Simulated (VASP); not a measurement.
# GaNi (Pm-3m) in VASP: notebook

The runs below take GaNi through single point, with PBE.

Everything below comes from runs of VASP 6.6.1. Logs are shortened: lines on timing, memory, paths and dates and some standing lists are left out, and cuts for length are marked.

## Step 1: The structure

The structure is cubic, space group Pm-3m (No. 221). The conventional cell has a = 2.886 Å, b = 2.886 Å, c = 2.886 Å, α = 90.00°, β = 90.00°, γ = 90.00°. Ga (site symmetry m-3m) is surrounded by 8 Ni at 2.50 Å. Around Ni (site symmetry m-3m) lie 8 Ga at 2.50 Å.

## Step 2: Single point, PBE, collinear spin, ferromagnetic start

Contents of INCAR:

```
ADDGRID  = False        
ALGO     = Normal         # electronic algorithm
EDIFF    = 1E-6           # SCF threshold, eV
ENCUT    = 460            # plane-wave cutoff, eV
GGA      = PE             # functional
ISIF     = 2              # what is computed and relaxed
ISMEAR   = 1              # smearing method
ISPIN    = 2              # spin polarisation
LASPH    = False          # aspherical terms in the spheres
LCHARG   = False          # write CHGCAR
LMAXMIX  = 4              # l up to which the mixer works
LORBIT   = 11             # projections on sites
LREAL    = False          # projectors in reciprocal space
LWAVE    = False          # write WAVECAR
MAGMOM   = 0 1            # initial moments
NELM     = 100            # most SCF steps
PREC     = Accurate       # precision mode
SIGMA    = 0.15           # smearing width, eV
```

Contents of KPOINTS:

```
k-points
0
Gamma
  5 5 5
```

Contents of POSCAR:

```
GaNi
1.0
    2.8860000000      0.0000000000      0.0000000000
    0.0000000000      2.8860000000      0.0000000000
    0.0000000000      0.0000000000      2.8860000000
Ga Ni
1 1
Direct
    0.0000000000      0.0000000000      0.0000000000
    0.5000000000      0.5000000000      0.5000000000
```

Potentials or basis: VASP PAW PBE potentials, release 64 (Ga, Ni).

Started as:

```sh
> cat potpaw_PBE.64/Ga/POTCAR potpaw_PBE.64/Ni/POTCAR > POTCAR
> mpirun -np 1 vasp_std > vasp.out
```

OUTCAR:

```text
EDIFF = 1E-6
   ENCUT = 460
   GGA = PE
   ISIF = 2
   ISMEAR = 1
   ISPIN = 2
   LASPH = False
   LORBIT = 11
   LREAL = False
   NELM = 100
   PREC = Accurate

 Found     10 irreducible k-points:

 Following reciprocal coordinates:
            Coordinates               Weight
  0.000000  0.000000  0.000000      1.000000
  0.200000  0.000000  0.000000      6.000000
  0.400000  0.000000  0.000000      6.000000
  0.200000  0.200000  0.000000     12.000000
  0.400000  0.200000  0.000000     24.000000
  0.400000  0.400000  0.000000     12.000000
   k-points           NKPTS =     10   k-points in BZ     NKDIM =     10   number of bands    NBANDS=     11
   number of dos      NEDOS =    301   number of ions     NIONS =      2
   total plane-waves  NPLWV =   8000
   dimension x,y,z NGX =    20 NGY =   20 NGZ =   20
   dimension x,y,z NGXF=    40 NGYF=   40 NGZF=   40
   ions per type =               1   1
   NGX,Y,Z   is equivalent  to a cutoff of  11.52, 11.52, 11.52 a.u.
   NGXF,Y,Z  is equivalent  to a cutoff of  23.04, 23.04, 23.04 a.u.
 SYSTEM =  unknown system
   PREC   = accura    normal or accurate (medium, high low for compatibility)
   ISTART =      0    job   : 0-new  1-cont  2-samecut
   ICHARG =      2    charge: 1-file 2-atom 10-const
   ISPIN  =      2    spin polarized calculation?
   LNONCOLLINEAR =      F non collinear calculations
   LSORBIT =      F    spin-orbit coupling
   LASPH  =      F    aspherical Exc in radial PAW
   ENCUT  =  460.0 eV  33.81 Ry    5.81 a.u.   5.05  5.05  5.05*2*pi/ulx,y,z
   NELM   =    100;   NELMIN=  2; NELMDL= -5     # of ELM steps
   EDIFF  = 0.1E-05   stopping-criterion for ELM
   LREAL  =      F    real-space projection
   EDIFFG = 0.1E-04   stopping-criterion for IOM
   NSW    =      0    number of steps for IOM
   IBRION =     -1    ionic relax: 0-MD 1-quasi-New 2-CG
   NFREE  =      0    steps in history (QN), initial steepest desc. (CG)
   ISIF   =      2    stress and relaxation
   ISYM   =      2    0-nonsym 1-usesym 2-fastsym
   POTIM  = 0.5000    time-step for ionic-motion
   TEBEG  =    0.0;   TEEND  =   0.0 temperature during run
   PSTRESS=    0.0 pullay stress
   NELECT =      13.0000    total number of electrons
   NUPDOWN=      -1.0000    fix difference up-down
   EMIN   =  10.00;   EMAX   =-10.00  energy-range for DOS
   EFERMI =   0.00;   METHOD = LEGACY
   ISMEAR =     1;   SIGMA  =   0.15  broadening in eV -4-tet -1-fermi 0-gaus
   EFERMI_NEDOS =   21; number of points for ismear=-14 and -15
   IALGO  =     38    algorithm
   IMIX   =      4    mixing-type and parameters
     AMIX     =   0.40;   BMIX     =  1.00
     AMIX_MAG =   1.60;   BMIX_MAG =  1.00
  volume/ion in A,a.u.               =      12.02        81.11
  Fermi-wavevector in a.u.,A,eV,Ry     =   1.333807  2.520530 24.205320  1.779041
  Thomas-Fermi vector in A             =   2.462637
   LORBIT       =     11    0 simple, 1 ext, 2 COOP (PROOUT), +10 PAW based schemes
   GGA     = PE    functional components
   LHFCALC =     F    Hartree Fock is set to
   AEXX    =    0.0000 exact exchange contribution
   IVDW    =     0    specifies the selected vdW correction
   LEPSILON=     F    determine dielectric tensor
   LRPA    =     F    only Hartree local field effects (RPA)
[... 20 lines left out ...]
 E-fermi :   7.2357     XC(G=0): -12.3201

 val. band max:        7.1649047971   @ k =   0.4000   0.4000   0.4000
 cond. band min:       7.3963967622   @ k =   0.4000   0.4000   0.2000
 fundamental gap:      0.2314919651
 Fermi energy:         7.2356760706

 spin component 1

 k-point     1 :       0.0000    0.0000    0.0000
  band No.  band energies     occupation
      1      -4.8833      1.00000
      2       4.3736      1.00000
      3       4.3736      1.00000
      4       5.8889      1.00000
      5       5.8889      1.00000
      6       5.8889      1.00000
      7      12.2853      0.00000
      8      12.2853      0.00000
      9      12.2853      0.00000
     10      17.8245      0.00000
     11      17.8245      0.00000
[... 57 lines left out ...]
 k-point     6 :       0.4000    0.4000    0.0000
  band No.  band energies     occupation
      1       0.3221      1.00000
      2       3.2783      1.00000
      3       4.0805      1.00000
      4       4.9637      1.00000
      5       5.4359      1.00000
      6       5.5103      1.00000
      7       6.6431      1.00000
      8       9.1158     -0.00000
      9      11.3171      0.00000
     10      18.3301      0.00000
     11      21.1203      0.00000

 [... further k-points ...]

 spin component 2

 k-point     1 :       0.0000    0.0000    0.0000
  band No.  band energies     occupation
      1      -4.8832      1.00000
      2       4.3744      1.00000
      3       4.3744      1.00000
      4       5.8896      1.00000
      5       5.8896      1.00000
      6       5.8896      1.00000
      7      12.2854      0.00000
      8      12.2854      0.00000
      9      12.2854      0.00000
     10      17.8247      0.00000
     11      17.8247      0.00000
[... 57 lines left out ...]
 k-point     6 :       0.4000    0.4000    0.0000
  band No.  band energies     occupation
      1       0.3222      1.00000
      2       3.2786      1.00000
      3       4.0807      1.00000
      4       4.9644      1.00000
      5       5.4365      1.00000
      6       5.5109      1.00000
      7       6.6439      1.00000
      8       9.1162     -0.00000
      9      11.3174      0.00000
     10      18.3302      0.00000
     11      21.1204      0.00000

 [... further k-points ...]
[... 5 lines left out ...]
  --------------------------------------------------------------------------------------
  -------------------------------------------------------------------------------------
  Total        0.9398144      0.9398144      0.9398144      0.0000000      0.0000000     -0.0000000
  in kB       62.6417265     62.6417265     62.6417265      0.0000000      0.0000000     -0.0000000
  external PRESSURE =      62.6417265 kB  Pullay stress =       0.0000000 kB

 VOLUME and BASIS-vectors are now :
 -----------------------------------------------------------------------------
  energy-cutoff  :      460.00
  volume of cell :       24.04
      direct lattice vectors                 reciprocal lattice vectors
     2.886000000  0.000000000  0.000000000     0.346500347  0.000000000  0.000000000
     0.000000000  2.886000000  0.000000000     0.000000000  0.346500347  0.000000000
     0.000000000  0.000000000  2.886000000     0.000000000  0.000000000  0.346500347

 POSITION                                       TOTAL-FORCE (eV/Angst)
 -----------------------------------------------------------------------------------
      0.00000      0.00000      0.00000         0.000000      0.000000      0.000000
      1.44300      1.44300      1.44300         0.000000      0.000000      0.000000
 -----------------------------------------------------------------------------------
    total drift:                               -0.000000      0.000000      0.000000

  FREE ENERGIE OF THE ION-ELECTRON SYSTEM (eV)
  ---------------------------------------------------
  free  energy   TOTEN  =        -9.1107676527 eV

  energy  without entropy=       -9.1119094829  energy(sigma->0) =       -9.11114826

 total charge

# of ion       s       p       d       tot
------------------------------------------
    1        1.068   1.323   0.210   2.601
    2        0.440   0.462   8.503   9.406
--------------------------------------------------
tot          1.508   1.785   8.713  12.006

 magnetization (x)

# of ion       s       p       d       tot
------------------------------------------
    1        0.000   0.000   0.000   0.000
    2        0.000   0.000   0.000   0.001
--------------------------------------------------
tot          0.000   0.000   0.000   0.001
```

OSZICAR:

```text
N       E                     dE             d eps       ncg     rms          rms(c)
DAV:   1     0.425439209476E+02    0.42544E+02   -0.63631E+03   440   0.134E+03
DAV:   2    -0.878339812755E+01   -0.51327E+02   -0.48369E+02   440   0.202E+02
DAV:   3    -0.999275416455E+01   -0.12094E+01   -0.12016E+01   521   0.378E+01
DAV:   4    -0.100014456229E+02   -0.86915E-02   -0.86893E-02   467   0.305E+00
DAV:   5    -0.100016457354E+02   -0.20011E-03   -0.20010E-03   535   0.468E-01    0.103E+01
DAV:   6    -0.108859518089E+02   -0.88431E+00   -0.27520E+01   513   0.859E+01    0.119E+01
DAV:   7    -0.914217619740E+01    0.17438E+01   -0.10106E+01   522   0.543E+01    0.220E+00
DAV:   8    -0.912304035717E+01    0.19136E-01   -0.20959E-01   525   0.456E+00    0.109E+00
DAV:   9    -0.911097729088E+01    0.12063E-01   -0.38847E-02   529   0.303E+00    0.356E-01
DAV:  10    -0.911080859935E+01    0.16869E-03   -0.50142E-04   581   0.268E-01    0.149E-01
DAV:  11    -0.911076191720E+01    0.46682E-04   -0.43427E-04   519   0.274E-01    0.438E-02
DAV:  12    -0.911077002726E+01   -0.81101E-05   -0.37892E-05   530   0.796E-02    0.209E-02
DAV:  13    -0.911076827974E+01    0.17475E-05   -0.60057E-07   301   0.116E-02    0.114E-02
DAV:  14    -0.911076765268E+01    0.62706E-06   -0.60309E-07   256   0.956E-03
   1 F= -.91107677E+01 E0= -.91111483E+01  d E =0.114183E-02  mag=     0.0001
```

stdout:

```text
POSCAR found type information on POSCAR GaNi
 POSCAR found :  2 types and       2 ions
 scaLAPACK will be used
 LDA part: xc-table for (Slater+PW92), standard interpolation
 POSCAR, INCAR and KPOINTS ok, starting setup
 FFT: planning ... GRIDC
 FFT: planning ... GRID_SOFT
 FFT: planning ... GRID
 WAVECAR not read
 entering main loop
```

It took 6.2 s on 1 thread of AMD EPYC 7R43 (Zen 3), shared host; peak memory 0.1 GiB.

The run converged, but some of its settings lie outside the range that counts as converged, so its numbers aren't taken as properties of the crystal.

What came out:

| Quantity | Value |
| --- | --- |
| Free energy | -9.1108 eV |
| Pressure | 6.3 GPa |
| Band gap on the k mesh | none (metal or under the smearing width) |
| Net moment | 0.00 μB per cell |
| Valence electrons inside the program's atomic spheres | Ga 2.60; Ni 9.41 |

Caveat: the k mesh is coarse (spacing up to 0.44 Å⁻¹), so the values aren't converged.

## Step 3: Single point, PBE, collinear spin, ferromagnetic start

Contents of INCAR:

```
ADDGRID  = False        
ALGO     = Normal         # electronic algorithm
EDIFF    = 1E-4           # SCF threshold, eV
ENCUT    = 460            # plane-wave cutoff, eV
GGA      = PE             # functional
ISIF     = 2              # what is computed and relaxed
ISMEAR   = 1              # smearing method
ISPIN    = 2              # spin polarisation
LASPH    = True           # aspherical terms in the spheres
LCHARG   = False          # write CHGCAR
LMAXMIX  = 4              # l up to which the mixer works
LORBIT   = 11             # projections on sites
LREAL    = Auto         
LWAVE    = False          # write WAVECAR
MAGMOM   = 0 1            # initial moments
NELM     = 100            # most SCF steps
PREC     = Normal         # precision mode
SIGMA    = 0.15           # smearing width, eV
```

KPOINTS is that of step 2.

POSCAR is that of step 2.

Potentials or basis: VASP PAW PBE potentials, release 64 (Ga, Ni).

Started as:

```sh
> cat potpaw_PBE.64/Ga/POTCAR potpaw_PBE.64/Ni/POTCAR > POTCAR
> mpirun -np 1 vasp_std > vasp.out
```

OUTCAR:

```text
EDIFF = 1E-4
   ENCUT = 460
   GGA = PE
   ISIF = 2
   ISMEAR = 1
   ISPIN = 2
   LASPH = True
   LORBIT = 11
   LREAL = Auto
   NELM = 100
   PREC = Normal

 Found     10 irreducible k-points:

 Following reciprocal coordinates:
            Coordinates               Weight
  0.000000  0.000000  0.000000      1.000000
  0.200000  0.000000  0.000000      6.000000
  0.400000  0.000000  0.000000      6.000000
  0.200000  0.200000  0.000000     12.000000
  0.400000  0.200000  0.000000     24.000000
  0.400000  0.400000  0.000000     12.000000
   k-points           NKPTS =     10   k-points in BZ     NKDIM =     10   number of bands    NBANDS=     11
[... 260 lines left out ...]

 VOLUME and BASIS-vectors are now :
 -----------------------------------------------------------------------------
  energy-cutoff  :      460.00
  volume of cell :       24.04
      direct lattice vectors                 reciprocal lattice vectors
     2.886000000  0.000000000  0.000000000     0.346500347  0.000000000  0.000000000
     0.000000000  2.886000000  0.000000000     0.000000000  0.346500347  0.000000000
     0.000000000  0.000000000  2.886000000     0.000000000  0.000000000  0.346500347

 POSITION                                       TOTAL-FORCE (eV/Angst)
 -----------------------------------------------------------------------------------
      0.00000      0.00000      0.00000         0.000000      0.000000      0.000000
      1.44300      1.44300      1.44300         0.000000      0.000000      0.000000
 -----------------------------------------------------------------------------------
    total drift:                                0.000000      0.000000      0.000000

  FREE ENERGIE OF THE ION-ELECTRON SYSTEM (eV)
  ---------------------------------------------------
  free  energy   TOTEN  =        -9.1122285871 eV

  energy  without entropy=       -9.1133907430  energy(sigma->0) =       -9.11261597

 total charge

# of ion       s       p       d       tot
------------------------------------------
    1        1.068   1.323   0.210   2.601
    2        0.440   0.462   8.503   9.405
--------------------------------------------------
tot          1.508   1.785   8.713  12.006

 magnetization (x)

# of ion       s       p       d       tot
------------------------------------------
    1        0.000  -0.000  -0.000  -0.000
    2       -0.000  -0.000  -0.000  -0.000
--------------------------------------------------
tot         -0.000  -0.000  -0.000  -0.001
```

OSZICAR:

```text
N       E                     dE             d eps       ncg     rms          rms(c)
DAV:   1     0.425420816589E+02    0.42542E+02   -0.63631E+03   440   0.134E+03
DAV:   2    -0.878474028841E+01   -0.51327E+02   -0.48368E+02   440   0.202E+02
DAV:   3    -0.999421586935E+01   -0.12095E+01   -0.12017E+01   521   0.378E+01
DAV:   4    -0.100029068785E+02   -0.86910E-02   -0.86889E-02   470   0.305E+00
DAV:   5    -0.100031069345E+02   -0.20006E-03   -0.20005E-03   535   0.468E-01    0.103E+01
DAV:   6    -0.108837273845E+02   -0.88062E+00   -0.27496E+01   510   0.859E+01    0.119E+01
DAV:   7    -0.914327513503E+01    0.17405E+01   -0.10109E+01   519   0.544E+01    0.220E+00
DAV:   8    -0.912429204819E+01    0.18983E-01   -0.20940E-01   522   0.462E+00    0.108E+00
DAV:   9    -0.911244458671E+01    0.11847E-01   -0.37355E-02   532   0.296E+00    0.348E-01
DAV:  10    -0.911227242561E+01    0.17216E-03   -0.51006E-04   500   0.273E-01    0.148E-01
DAV:  11    -0.911222858707E+01    0.43839E-04   -0.39526E-04   374   0.263E-01
   1 F= -.91122286E+01 E0= -.91126160E+01  d E =0.116216E-02  mag=     0.0031
```

Wall time 8.6 s (1 thread of AMD EPYC 7R43 (Zen 3), shared host); peak memory 0.08 GiB.

These settings aren't checked as converged: the numbers below hold their error.

Results:

```yaml
Free_energy: -9.1122 eV
Pressure: 5.8 GPa
Band_gap_on_the_k_mesh: none (metal or under the smearing width)
Net_moment: 0.00 μB per cell
Valence_electrons_inside_the_program's_atomic_spheres: Ga 2.60; Ni 9.40
```

Caveat: the k mesh is coarse (spacing up to 0.44 Å⁻¹), so the values aren't converged.
